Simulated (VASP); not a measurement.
# A VASP study of IrCl2 (BLYP + D3(BJ)): structure first, properties next, part 2 of 4

Wanted: the relaxed cell of IrCl2 and its properties. The cell is invented: other elements were put on sites of a known structure type. It may not be a known or stable phase.

VASP 6.6.1, plane waves and PAW; the level of theory is named at each step.

Still holding for the runs below: This run has no spin polarisation, although Ir can carry a moment. Its electron count is odd, so without a moment it is a metal by construction. The k-mesh is coarse for a metal.

So far. Step 2 (Rough relaxation of the start cell): It ends with a largest force of 0.021 eV/Å and a pressure of 0.21 GPa. The relaxed cell has a = 3.766, c = 4.777 Å (conventional setting).

The database entry behind the starting cell differs from later determinations by our own check (c about 0.7 % long), so it need not match the best structure at ambient conditions.

## (3) Full relaxation (BLYP + D3(BJ))

Level of this step: BLYP with D3(BJ), no spin polarisation; plane waves and PAW (Ir, Cl); invented cell (VASP).

Properties are meant for the cell that this level of theory prefers, so cell and atoms are relaxed first (ISIF = 3) until forces and stress are small; EDIFFG sets the threshold.

Contents of INCAR:

```
SYSTEM = IrCl2
PREC = Accurate
ENCUT = 400
EDIFF = 1E-06
NELM = 100
ISMEAR = 0
SIGMA = 0.05
LREAL = .FALSE.
ALGO = Normal
GGA = B5
ALDAX = 1
AGGAX = 1
AGGAC = 1
ALDAC = 0
IVDW = 12
VDW_S6 = 1
VDW_S8 = 2.6996
VDW_A1 = 0.4298
VDW_A2 = 4.2359
NBANDS = 17
LORBIT = 11
LWAVE = .FALSE.
LCHARG = .FALSE.
IBRION = 2
NSW = 60
ISIF = 3
EDIFFG = -0.01
```

Contents of POSCAR:

```
IrCl2
1.0
    3.7658406741      0.0000000000      0.0000000000
   -1.8829203371      3.2613136822      0.0000000000
    0.0000000000      0.0000000000      4.7772290563
Ir Cl
1 2
Direct
    0.0000000000      0.0000000000      0.0000000000
    0.3333333300      0.6666666700      0.2498294262
    0.6666666700      0.3333333300      0.7501705738
```

Contents of KPOINTS:

```
Automatic mesh
0
Gamma
7 7 5
0 0 0
```

Potentials, in the order of the species: Ir and Cl (PBE family, release 64).

Launch:

```console
$ mpirun -np 1 vasp_std
```

Log:

```text
[banner, memory and clock lines left out]
running    1 mpi-ranks, on    1 nodes
 distrk:  each k-point on    1 cores,    1 groups
 distr:  one band on    1 cores,    1 groups

 POSCAR found type information on POSCAR IrCl
 POSCAR found :  2 types and       3 ions
 [... a notice as in an earlier step ...]

 LDA part: xc-table for (Slater(with rela. corr.)+VWN5), standard interpolation
 POSCAR, INCAR and KPOINTS ok, starting setup
 FFT: planning ... GRIDC
 FFT: planning ... GRID_SOFT
 FFT: planning ... GRID
 WAVECAR not read
 entering main loop
       N       E                     dE             d eps       ncg     rms          rms(c)
DAV:   1     0.162590489731E+03    0.16259E+03   -0.90150E+03  1120   0.963E+02
DAV:   2     0.161788399417E+01   -0.16097E+03   -0.15525E+03  1155   0.271E+02
DAV:   3    -0.102853862409E+02   -0.11903E+02   -0.11684E+02  1475   0.767E+01
DAV:   4    -0.105068846133E+02   -0.22150E+00   -0.22024E+00  1340   0.119E+01
DAV:   5    -0.105122510067E+02   -0.53664E-02   -0.53646E-02  1561   0.178E+00    0.155E+01
DAV:   6    -0.102270081491E+02    0.28524E+00   -0.13003E+00  1594   0.125E+01    0.977E+00
DAV:   7    -0.102242673487E+02    0.27408E-02   -0.27115E-01  1579   0.627E+00    0.418E+00
DAV:   8    -0.102184320257E+02    0.58353E-02   -0.41342E-02  1617   0.246E+00    0.381E-01
DAV:   9    -0.102186086690E+02   -0.17664E-03   -0.49499E-03  1521   0.547E-01    0.136E-01
DAV:  10    -0.102186129539E+02   -0.42849E-05   -0.37743E-04  1657   0.168E-01    0.815E-02
DAV:  11    -0.102186028526E+02    0.10101E-04   -0.36337E-05  1338   0.445E-02    0.333E-02
DAV:  12    -0.102186051932E+02   -0.23406E-05   -0.72124E-06  1335   0.219E-02    0.791E-03
DAV:  13    -0.102186052681E+02   -0.74930E-07   -0.90387E-07   801   0.107E-02
   1 F= -.12315184E+02 E0= -.12311581E+02  d E =-.123152E+02
 curvature:   0.00 expect dE= 0.000E+00 dE for cont linesearch  0.000E+00
 trial: gam= 0.00000 g(F)=  0.519E-05 g(S)=  0.138E-02 ort = 0.000E+00 (trialstep = 0.100E+01)
 search vector abs. value=  0.139E-02
 bond charge predicted
       N       E                     dE             d eps       ncg     rms          rms(c)
DAV:   1    -0.102380533720E+02   -0.19448E-01   -0.18827E-01  1116   0.386E+00    0.503E-01
DAV:   2    -0.102338112285E+02    0.42421E-02   -0.90618E-03  1263   0.808E-01    0.249E-01
DAV:   3    -0.102329617716E+02    0.84946E-03   -0.26888E-03  1144   0.344E-01    0.108E-01
DAV:   4    -0.102329450407E+02    0.16731E-04   -0.13501E-04  1468   0.129E-01    0.676E-02
DAV:   5    -0.102329394285E+02    0.56122E-05   -0.20511E-05  1269   0.418E-02    0.165E-02
DAV:   6    -0.102329383691E+02    0.10595E-05   -0.32545E-06  1375   0.137E-02    0.472E-03
DAV:   7    -0.102329383880E+02   -0.18986E-07   -0.14842E-07   617   0.333E-03
   2 F= -.12315661E+02 E0= -.12312219E+02  d E =-.476889E-03
[... from here on, the cycles between the ionic steps are left out ...]
   3 F= -.12315711E+02 E0= -.12312227E+02  d E =-.526732E-03
   4 F= -.12316179E+02 E0= -.12312864E+02  d E =-.468216E-03
   5 F= -.12317162E+02 E0= -.12314390E+02  d E =-.145114E-02
   6 F= -.12315863E+02 E0= -.12313770E+02  d E =-.152015E-03
   7 F= -.12317314E+02 E0= -.12314746E+02  d E =-.160345E-02
   8 F= -.12317323E+02 E0= -.12314828E+02  d E =-.161258E-02
   9 F= -.12317324E+02 E0= -.12314811E+02  d E =-.161337E-02
  10 F= -.12317286E+02 E0= -.12314734E+02  d E =0.383515E-04
  11 F= -.12317341E+02 E0= -.12314815E+02  d E =-.171576E-04
  12 F= -.12317341E+02 E0= -.12314814E+02  d E =-.171313E-04
  13 F= -.12317326E+02 E0= -.12314786E+02  d E =-.180230E-05
  14 F= -.12317341E+02 E0= -.12314812E+02  d E =-.170445E-04
  15 F= -.12317341E+02 E0= -.12314813E+02  d E =-.173154E-04
  16 F= -.12317341E+02 E0= -.12314814E+02  d E =-.173518E-04
  17 F= -.12317334E+02 E0= -.12314819E+02  d E =0.695549E-05
 trial-energy change:    0.000007  1 .order    0.000003   -0.000034    0.000039
 step:   0.6101(harm=  0.7455)  dis= 0.00032  next Energy=   -12.317348 (dE=-0.624E-05)
 bond charge predicted
       N       E                     dE             d eps       ncg     rms          rms(c)
DAV:   1    -0.102297952550E+02    0.95578E-03   -0.23934E-03  1093   0.380E-01    0.442E-02
DAV:   2    -0.102297815004E+02    0.13755E-04   -0.13997E-04  1412   0.969E-02    0.279E-02
DAV:   3    -0.102297756666E+02    0.58338E-05   -0.12967E-05  1191   0.275E-02    0.113E-02
DAV:   4    -0.102297757929E+02   -0.12635E-06   -0.14507E-06   651   0.126E-02
  18 F= -.12317346E+02 E0= -.12314823E+02  d E =-.495533E-05
 curvature:  -0.36 expect dE=-0.334E-05 dE for cont linesearch -0.326E-08
 trial: gam= 0.41170 g(F)=  0.155E-05 g(S)=  0.763E-05 ort = 0.437E-06 (trialstep = 0.141E+01)
 search vector abs. value=  0.131E-04
 reached required accuracy - stopping structural energy minimisation
```

Run time: 6.1 min. Hardware: 1 MPI rank of AMD EPYC 7R43, shared host; peak memory 0.16 GiB.

From OUTCAR (step 3):

```text
  LATTYP: Found a hexagonal cell.
 ALAT       =     3.7658406741
 C/A-ratio  =     1.2685690845

The static configuration has the point symmetry D_3d.

 Found     32 irreducible k-points:

   k-points           NKPTS =     32   k-points in BZ     NKDIM =     32   number of bands    NBANDS=     17

   dimension x,y,z NGX =    28 NGY =   28 NGZ =   32
   dimension x,y,z NGXF=    56 NGYF=   56 NGZF=   64

   ENCUT  =  400.0 eV  29.40 Ry    5.42 a.u.   6.14  6.14  7.79*2*pi/ulx,y,z

   NELECT =      23.0000    total number of electrons

 Edisp (eV)   -2.08658

 E-fermi :   6.3004

 k-point     1 :       0.0000    0.0000    0.0000
  band No.  band energies     occupation
    ...
      7       1.8875      2.00000
      8       2.9991      2.00000
      9       3.7302      2.00000
     10       3.7302      2.00000
     11       4.7063      2.00000
     12       6.6199      0.00000
     13       6.6199      0.00000
     14       8.2823      0.00000
     15       9.8158      0.00000
     16      13.3755      0.00000
    ...

 k-point     2 :       0.1429   -0.0000    0.0000
  band No.  band energies     occupation
    ...
      7       1.5424      2.00000
      8       2.6877      2.00000
      9       3.8900      2.00000
     10       4.0133      2.00000
     11       4.8092      2.00000
     12       6.5183      0.00000
     13       6.5808      0.00000
     14       8.9355      0.00000
     15      10.6233      0.00000
     16      12.7467      0.00000
    ...

 Edisp (eV)   -2.08757

  Total      -0.00878    -0.00878    -0.01789     0.00000     0.00000    -0.00000
  in kB      -0.23881    -0.23881    -0.48631     0.00000     0.00000    -0.00000
  external pressure =       -0.32 kB  Pullay stress =        0.00 kB

  energy-cutoff  :      400.00
  volume of cell :       58.93
      direct lattice vectors                 reciprocal lattice vectors
     3.798567987 -0.000000000 -0.000000000     0.263257102  0.151991559  0.000000000
    -1.899283994  3.289656367  0.000000000     0.000000000  0.303983118  0.000000000
    -0.000000000 -0.000000000  4.716092239     0.000000000  0.000000000  0.212039958

 POSITION                                       TOTAL-FORCE (eV/Angst)
 -----------------------------------------------------------------------------------
      0.00000      0.00000     -0.00000         0.000000     -0.000000      0.000000
     -0.00000      2.19310      1.16823        -0.000000     -0.000000      0.004013
      1.89928      1.09655      3.54786         0.000000      0.000000     -0.004013
 -----------------------------------------------------------------------------------
    total drift:                               -0.000000      0.000000      0.000000

  FREE ENERGIE OF THE ION-ELECTRON SYSTEM (eV)
  ---------------------------------------------------
  free  energy   TOTEN  =       -12.3173462297 eV

  energy  without entropy=      -12.3123004489  energy(sigma->0) =      -12.31482334

 total charge
# of ion       s       p       d       tot
------------------------------------------
    1        0.460   0.389   7.140   7.989
    2        1.633   3.426   0.000   5.059
    3        1.633   3.426   0.000   5.059
--------------------------------------------------
tot          3.726   7.241   7.140  18.108

[... 2 parts as in an earlier step ...]

[... 7 further parts left out ...]
```

Relaxation path:

```
step  energy less that of the first step (eV)  largest force (eV/Å)  pressure (GPa)  volume (Å³)
   1                                   0.0000                0.0073            0.36        58.67
   2                                  -0.0005                0.0603           -0.29        59.05
   3                                  -0.0005                0.0450           -0.12        58.96
   4                                  -0.0010                0.0376           -0.12        58.96
   5                                  -0.0020                0.0125           -0.09        58.98
   6                                  -0.0007                0.0660           -0.12        58.99
   7                                  -0.0021                0.0024           -0.09        58.98
   8                                  -0.0021                0.0050           -0.09        58.98
   9                                  -0.0021                0.0027           -0.09        58.98
  10                                  -0.0021                0.0229            0.17        58.81
  11                                  -0.0022                0.0101            0.00        58.92
  12                                  -0.0022                0.0104           -0.01        58.92
  13                                  -0.0021                0.0167            0.09        58.86
  14                                  -0.0022                0.0117            0.03        58.91
  15                                  -0.0022                0.0114            0.04        58.91
  16                                  -0.0022                0.0109            0.03        58.91
  17                                  -0.0022                0.0042           -0.11        58.96
  18                                  -0.0022                0.0040           -0.03        58.93
```

```
conventional cell, symmetrised  before  after  change
                         a (Å)   3.766  3.799  +0.9 %
                         b (Å)   3.766  3.799  +0.9 %
                         c (Å)   4.777  4.716  -1.3 %
              volume (Å³/atom)   19.56  19.64  +0.4 %
```

The relaxed structure:

```cif
data_structure
_symmetry_space_group_name_H-M 'P 1'
_symmetry_Int_Tables_number 1
_cell_length_a 3.7986
_cell_length_b 3.7986
_cell_length_c 4.7161
_cell_angle_alpha 90.000
_cell_angle_beta 90.000
_cell_angle_gamma 120.000
_cell_volume 58.93
loop_
_atom_site_label
_atom_site_type_symbol
_atom_site_fract_x
_atom_site_fract_y
_atom_site_fract_z
_atom_site_occupancy
Ir1 Ir 0.00000 0.00000 0.00000 1
Cl2 Cl 0.33333 0.66667 0.24771 1
Cl3 Cl 0.66667 0.33333 0.75229 1
```

This step gave:

| Quantity | Value |
| --- | --- |
| irreducible k-points | 32 |
| energy at zero smearing | -12.31 eV |
| Fermi energy | 6.300 eV |
| pressure | -0.03213 GPa |
| SCF cycles over all ionic steps | 96 |

It ends with a largest force of 0.004 eV/Å and a pressure of -0.03 GPa.

## (4) Density, ELF and potential (BLYP + D3(BJ))

The relaxed cell gets a fresh self-consistent run, on a basis set for its own volume, to fix the density and to check the remaining stress.

INCAR: that of step 3 with these lines changed.

```diff
@@ -22,6 +22,5 @@
 LWAVE = .FALSE.
-LCHARG = .FALSE.
-IBRION = 2
-NSW = 60
-ISIF = 3
-EDIFFG = -0.01
+LCHARG = .TRUE.
+ISIF = 2
+LELF = .TRUE.
+LVHAR = .TRUE.
```

Contents of POSCAR:

```
IrCl2
1.0
    3.7985679874      0.0000000000      0.0000000000
   -1.8992839937      3.2896563667      0.0000000000
    0.0000000000      0.0000000000      4.7160922390
Ir Cl
1 2
Direct
    0.0000000000      0.0000000000      0.0000000000
    0.3333333300      0.6666666700      0.2477115037
    0.6666666700      0.3333333300      0.7522884963
```

KPOINTS is that of step 3.

Launch:

```console
$ mpirun -np 1 vasp_std
```

Log:

```text
[... set-up lines as in an earlier step ...]
 entering main loop
       N       E                     dE             d eps       ncg     rms          rms(c)
DAV:   1     0.160710112986E+03    0.16071E+03   -0.89359E+03  1112   0.957E+02
DAV:   2     0.169664893030E+01   -0.15901E+03   -0.15296E+03  1195   0.268E+02
DAV:   3    -0.103024749691E+02   -0.11999E+02   -0.11763E+02  1439   0.766E+01
DAV:   4    -0.105255905311E+02   -0.22312E+00   -0.22246E+00  1419   0.118E+01
DAV:   5    -0.105308466480E+02   -0.52561E-02   -0.52544E-02  1475   0.169E+00    0.156E+01
DAV:   6    -0.102365397534E+02    0.29431E+00   -0.12991E+00  1569   0.125E+01    0.950E+00
DAV:   7    -0.102349250661E+02    0.16147E-02   -0.25312E-01  1587   0.605E+00    0.415E+00
DAV:   8    -0.102300024962E+02    0.49226E-02   -0.39158E-02  1595   0.237E+00    0.361E-01
DAV:   9    -0.102301629901E+02   -0.16049E-03   -0.44737E-03  1531   0.516E-01    0.138E-01
DAV:  10    -0.102301628596E+02    0.13047E-06   -0.38238E-04  1634   0.163E-01    0.785E-02
DAV:  11    -0.102301533416E+02    0.95181E-05   -0.33987E-05  1385   0.436E-02    0.329E-02
DAV:  12    -0.102301549877E+02   -0.16462E-05   -0.67487E-06  1296   0.202E-02    0.902E-03
DAV:  13    -0.102301550528E+02   -0.65072E-07   -0.81297E-07   817   0.102E-02
   1 F= -.12317725E+02 E0= -.12315203E+02  d E =-.504537E-02
```

Wall time 52 s (1 MPI rank); peak memory 0.15 GiB.

OUTCAR, selected parts (step 4):

```text
  LATTYP: Found a hexagonal cell.
 ALAT       =     3.7985679874
 C/A-ratio  =     1.2415447755

The static configuration has the point symmetry D_3d.

 Found     32 irreducible k-points:

   ENCUT  =  400.0 eV  29.40 Ry    5.42 a.u.   6.19  6.19  7.69*2*pi/ulx,y,z

   NELECT =      23.0000    total number of electrons

 E-fermi :   6.3005

 k-point     1 :       0.0000    0.0000    0.0000
  band No.  band energies     occupation
    ...
      7       1.8874      2.00000
      8       2.9990      2.00000
      9       3.7303      2.00000
     10       3.7303      2.00000
     11       4.7062      2.00000
     12       6.6199      0.00000
     13       6.6199      0.00000
     14       8.2823      0.00000
     15       9.8157      0.00000
     16      13.3755      0.00000
    ...

 k-point     2 :       0.1429   -0.0000    0.0000
  band No.  band energies     occupation
    ...
      7       1.5424      2.00000
      8       2.6876      2.00000
      9       3.8901      2.00000
     10       4.0134      2.00000
     11       4.8092      2.00000
     12       6.5183      0.00000
     13       6.5809      0.00000
     14       8.9356      0.00000
     15      10.6232      0.00000
     16      12.7466      0.00000
    ...

 Edisp (eV)   -2.08757

  Total      -0.01061    -0.01061    -0.02287     0.00000     0.00000     0.00000
  in kB      -0.28838    -0.28838    -0.62182     0.00000     0.00000     0.00000
  external pressure =       -0.40 kB  Pullay stress =        0.00 kB

  energy-cutoff  :      400.00
  volume of cell :       58.93
      direct lattice vectors                 reciprocal lattice vectors
     3.798567987  0.000000000  0.000000000     0.263257102  0.151991559  0.000000000
    -1.899283994  3.289656367  0.000000000     0.000000000  0.303983118  0.000000000
     0.000000000  0.000000000  4.716092239     0.000000000  0.000000000  0.212039958

 POSITION                                       TOTAL-FORCE (eV/Angst)
 -----------------------------------------------------------------------------------
      0.00000      0.00000      0.00000         0.000000      0.000000     -0.000000
     -0.00000      2.19310      1.16823         0.000000     -0.000000      0.005492
      1.89928      1.09655      3.54786        -0.000000      0.000000     -0.005492
 -----------------------------------------------------------------------------------
    total drift:                                0.000000      0.000000     -0.000000

  FREE ENERGIE OF THE ION-ELECTRON SYSTEM (eV)
  ---------------------------------------------------
  free  energy   TOTEN  =       -12.3177254895 eV

  energy  without entropy=      -12.3126801210  energy(sigma->0) =      -12.31520281

[... 4 parts as in an earlier step ...]

[... 7 further parts left out ...]
```

This step gave:

| Property | Result |
| --- | --- |
| SCF cycles | 13 |
| energy at zero smearing | -12.32 eV |
| Fermi energy | 6.301 eV |
| pressure | -0.03995 GPa |

Valence electrons inside each PAW sphere by angular momentum. Sphere charges, by row:

```
atom  s (e)  p (e)  d (e)  tot (e)
 Ir1   0.46  0.389   7.14    7.989
 Cl2  1.633  3.426      0    5.059
 Cl3  1.633  3.426      0    5.059
```

ELF in the ac plane at fractional y = 0.000, with atoms of Ir within 0.2 Å of it. It is the smooth field of the valence electrons, not physical close to the nuclei.

Ten even steps from '_' (0.00) to '@' (0.62), each cell a mean:
```
____..====::::..::--==--____
....::------======------::..
**++==----++##%%##++--====++
%%**==--==##@@@@%%**==--++##
**++----==##@@@@@@**==::--++
--::..::--**%%%%##++--..::--
....__....--==++==--..____..
____________......__________
____________________________
________..::------::..______
::::....--++######++::....::
++==--::==##@@@@%%**--::--==
##**==--==##@@@@@@**==--++##
##**==--==**%%%%##++----++**
::::------==++++++==----::::
____..==--::::::::--==--..__
..__..====::......--==--____
```
Columns run along a (3.8 Å), rows up along c (4.7 Å). Atoms in or near the plane, at fractional coordinates: Ir at (0.00, 0.00).

Valence density in the ac plane at fractional y = 0.000, with atoms of Ir within 0.2 Å of it. It is the smooth field of the valence electrons, not physical close to the nuclei.

Ten even steps from '0' (0.0 e/Å³) to '9' (2.7 e/Å³), each cell a mean:
```
97531000001357
75421000001246
43210000001124
21100011100011
00000001000000
00000000000000
00000000000000
00000000000000
00000000000000
00000000000000
00000000000000
00000000000000
11000011100011
33210011000123
65311000001245
87521000001357
98631000001468
```
Columns run along a (3.8 Å), rows up along c (4.7 Å). Atoms in or near the plane, at fractional coordinates: Ir at (0.00, 0.00).

Electrostatic potential energy in the ac plane at fractional y = 0.000, with atoms of Ir within 0.2 Å of it. With pseudopotentials it is smooth inside the atoms' cores, unlike the true potential.

Ten even steps from '0' (-47 eV) to '9' (3 eV), each cell a mean:
```
00258999987410
11368999998531
45688999998765
78899988899888
99999998999999
99999999999999
99999999999999
99999999999999
99999999999999
99999999999999
99999999999999
99999999999999
88899988999988
56789998998876
22478999998642
00258999987410
00157999987400
```
Columns run along a (3.8 Å; values clipped at the 3rd and 97th percentile), rows up along c (4.7 Å). Atoms in or near the plane, at fractional coordinates: Ir at (0.00, 0.00).

In this run the pressure is -0.04 GPa, small enough to go on.

[end of part 2 of 4]

[Lines on the potential files, build, host, timing and source positions are cut from VASP's logs without a mark.]

[Logs are printed without paths, hosts, clocks, repeated set-up lines and the standing remarks that a program may print on its own settings, such as how far it seeks lower states.]

[Hosts, paths, dates, database ids (printed as entryN), source tags and the programs' standing remarks are cut or masked in the printed files.]

[A measured line is paired with the nearest computed mode of its activity, which favours agreement.]

[In band tables of VASP the shares of atoms and orbitals are scaled to a sum of 1 inside the atoms' spheres.]
